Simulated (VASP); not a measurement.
# MnV (P4mm) in VASP: notebook, part 2 of 2

VASP 6.6.1. The steps go on from the part before.

## (3) Single point, PBEsol, collinear spin, ferromagnetic start

INCAR

```
PREC = Accurate ; ENCUT = 520
EDIFF = 1E-6 ; ISMEAR = -1
SIGMA = 0.15 ; LREAL = False
LASPH = True ; NELM = 150
ALGO = Normal ; ISIF = 2
LWAVE = False ; LCHARG = False
ISPIN = 2 ; MAGMOM = 4 1.5
LORBIT = 11 ; LMAXMIX = 4
GGA = PS ; NBANDS = 24
```

KPOINTS

```
Automatic mesh
0
Gamma
  10 10 10
```

POSCAR

```
MnV
1.0
    2.9000000000      0.0000000000      0.0000000000
    0.0000000000      2.9000000000      0.0000000000
    0.0000000000      0.0000000000      2.9000000000
Mn V
1 1
Direct
    0.0000000000      0.0000000000      0.0689655172
    0.5000000000      0.5000000000      0.5000000000
```

Potentials or basis: VASP PAW PBE potentials, release 64 (Mn_pv, V_sv).

Launch:

```
> cat potpaw_PBE.64/Mn_pv/POTCAR potpaw_PBE.64/V_sv/POTCAR > POTCAR
> mpirun -np 1 vasp_std > vasp.out
```

OUTCAR:

```text
PREC = Accurate
   ENCUT = 520
   EDIFF = 1E-6
   ISMEAR = -1
   LREAL = False
   LASPH = True
   NELM = 150
   ISIF = 2
   ISPIN = 2
   LORBIT = 11
   GGA = PS

 ion  position               nearest neighbor table
   1  0.000  0.000  0.069-   2 2.40   2 2.40   2 2.40   2 2.40   2 2.63   2 2.63   2 2.63   2 2.63

   2  0.500  0.500  0.500-   1 2.40   1 2.40   1 2.40   1 2.40   1 2.63   1 2.63   1 2.63   1 2.63

  LATTYP: Found a simple cubic cell.
 ALAT       =     2.9000000000

  Lattice vectors:

[... 1513 lines left out ...]
  external PRESSURE =    -120.0647319 kB  Pullay stress =       0.0000000 kB

 VOLUME and BASIS-vectors are now :
 -----------------------------------------------------------------------------
  energy-cutoff  :      520.00
  volume of cell :       24.39
      direct lattice vectors                 reciprocal lattice vectors
     2.900000000  0.000000000  0.000000000     0.344827586  0.000000000  0.000000000
     0.000000000  2.900000000  0.000000000     0.000000000  0.344827586  0.000000000
     0.000000000  0.000000000  2.900000000     0.000000000  0.000000000  0.344827586

 POSITION                                       TOTAL-FORCE (eV/Angst)
 -----------------------------------------------------------------------------------
      0.00000      0.00000      0.20000         0.000000      0.000000     -1.011445
      1.45000      1.45000      1.45000         0.000000     -0.000000      1.011445
 -----------------------------------------------------------------------------------
    total drift:                                0.000000      0.000000     -0.000051

  FREE ENERGIE OF THE ION-ELECTRON SYSTEM (eV)
  ---------------------------------------------------
  free  energy   TOTEN  =       -19.8297883744 eV

  energy  without entropy=      -19.7395912007  energy(sigma->0) =      -19.78468979

 total charge

# of ion       s       p       d       tot
------------------------------------------
    1        0.411   6.355   5.184  11.950
    2        2.350   6.275   3.041  11.666
--------------------------------------------------
tot          2.761  12.630   8.224  23.615

 magnetization (x)

# of ion       s       p       d       tot
------------------------------------------
    1        0.000  -0.000   0.001   0.001
    2       -0.000  -0.000  -0.000  -0.000
--------------------------------------------------
tot          0.000  -0.000   0.000   0.000
```

OSZICAR:

```text
N       E                     dE             d eps       ncg     rms          rms(c)
DAV:   1     0.274351101933E+03    0.27435E+03   -0.13832E+04 12120   0.137E+03
DAV:   2    -0.117078334964E+02   -0.28606E+03   -0.27557E+03 12408   0.414E+02
DAV:   3    -0.207013899558E+02   -0.89936E+01   -0.89571E+01 13624   0.848E+01
DAV:   4    -0.207743649294E+02   -0.72975E-01   -0.72970E-01 13704   0.767E+00
[... 10 lines left out ...]
DAV:  15    -0.198296556622E+02   -0.25784E-03   -0.36135E-03 14280   0.214E-01    0.554E-02
DAV:  16    -0.198297714699E+02   -0.11581E-03   -0.40964E-03 14352   0.230E-01    0.132E-02
DAV:  17    -0.198297869114E+02   -0.15441E-04   -0.18237E-04 12208   0.648E-02    0.245E-02
DAV:  18    -0.198297880177E+02   -0.11063E-05   -0.56830E-06 12376   0.903E-03    0.535E-03
DAV:  19    -0.198297883744E+02   -0.35673E-06   -0.38597E-06  6216   0.718E-03
   1 F= -.19829788E+02 E0= -.19784690E+02  d E =-.901972E-01  mag=    -0.0000
```

stdout:

```text
POSCAR found type information on POSCAR MnV
 POSCAR found :  2 types and       2 ions
 scaLAPACK will be used
 -----------------------------------------------------------------------------
|                                                                             |
|                                                                             |
|     You enforced a specific xc type in the INCAR file but a different       |
|     I HOPE YOU KNOW WHAT YOU ARE DOING!                                     |
|                                                                             |
 -----------------------------------------------------------------------------

 LDA part: xc-table for (Slater+PW92), standard interpolation
 POSCAR, INCAR and KPOINTS ok, starting setup
 FFT: planning ... GRIDC
 FFT: planning ... GRID_SOFT
 FFT: planning ... GRID
 WAVECAR not read
 entering main loop
```

Run time: 3.8 min. Hardware: 1 thread of Oxide Virtual Turin-like, shared host; peak memory 0.2 GiB.

What came out:

```yaml
Free_energy: -19.8298 eV
Pressure: -12.0 GPa
Largest_force: 1.011 eV/Å
Band_gap_on_the_k_mesh: zero (filled and empty bands overlap)
Net_moment: 0.00 μB per cell
Valence_electrons_inside_the_program's_atomic_spheres: Mn 11.95; V 11.67
```

Forces on the atoms (eV/Å):
```
Mn   0.000  0.000 -1.011
V    0.000  0.000  1.011
```

Stress tensor (GPa, compression positive):
```
-11.68   0.00   0.00
  0.00 -11.68   0.00
  0.00   0.00 -12.66
```

Levels at points of the mesh, in eV from the Fermi level:
Spin up:
| k point | band 10 | band 11 | band 12 | band 13 | band 14 | band 15 | band 16 | band 17 |
| --- | --- | --- | --- | --- | --- | --- | --- | --- |
| (0.00, 0.00, 0.00) | -3.82 | -0.91 | -0.68 | -0.68 | 0.95 | 1.34 | 2.55 | 2.55 |
| (0.50, 0.00, 0.00) | -2.10 | -1.77 | -0.81 | -0.43 | 0.01 | 0.60 | 0.91 | 1.72 |
| (0.00, 0.00, 0.50) | -2.40 | -0.64 | -0.62 | -0.62 | -0.13 | 0.26 | 0.26 | 1.50 |
| (0.50, 0.50, 0.00) | -2.02 | -2.02 | 0.77 | 0.78 | 1.13 | 1.13 | 1.34 | 2.39 |
| (0.00, 0.50, 0.50) | -2.20 | -2.20 | 0.54 | 0.77 | 0.81 | 1.59 | 1.96 | 2.38 |
| (0.50, 0.50, 0.50) | -2.06 | -2.03 | -1.84 | -1.84 | 0.83 | 0.83 | 2.44 | 2.45 |
Spin down:
```
           k point  band 10  band 11  band 12  band 13  band 14  band 15  band 16  band 17
(0.00, 0.00, 0.00)    -3.82    -0.91    -0.68    -0.68     0.95     1.34     2.55     2.55
(0.50, 0.00, 0.00)    -2.10    -1.77    -0.81    -0.43     0.01     0.60     0.91     1.72
(0.00, 0.00, 0.50)    -2.40    -0.64    -0.62    -0.62    -0.13     0.26     0.26     1.50
(0.50, 0.50, 0.00)    -2.02    -2.02     0.77     0.78     1.13     1.13     1.34     2.39
(0.00, 0.50, 0.50)    -2.20    -2.20     0.54     0.77     0.81     1.59     1.96     2.38
(0.50, 0.50, 0.50)    -2.06    -2.03    -1.84    -1.84     0.83     0.83     2.44     2.45
```

Caveat: the PAW data sets were made with another functional, which shifts forces and pressure a little.
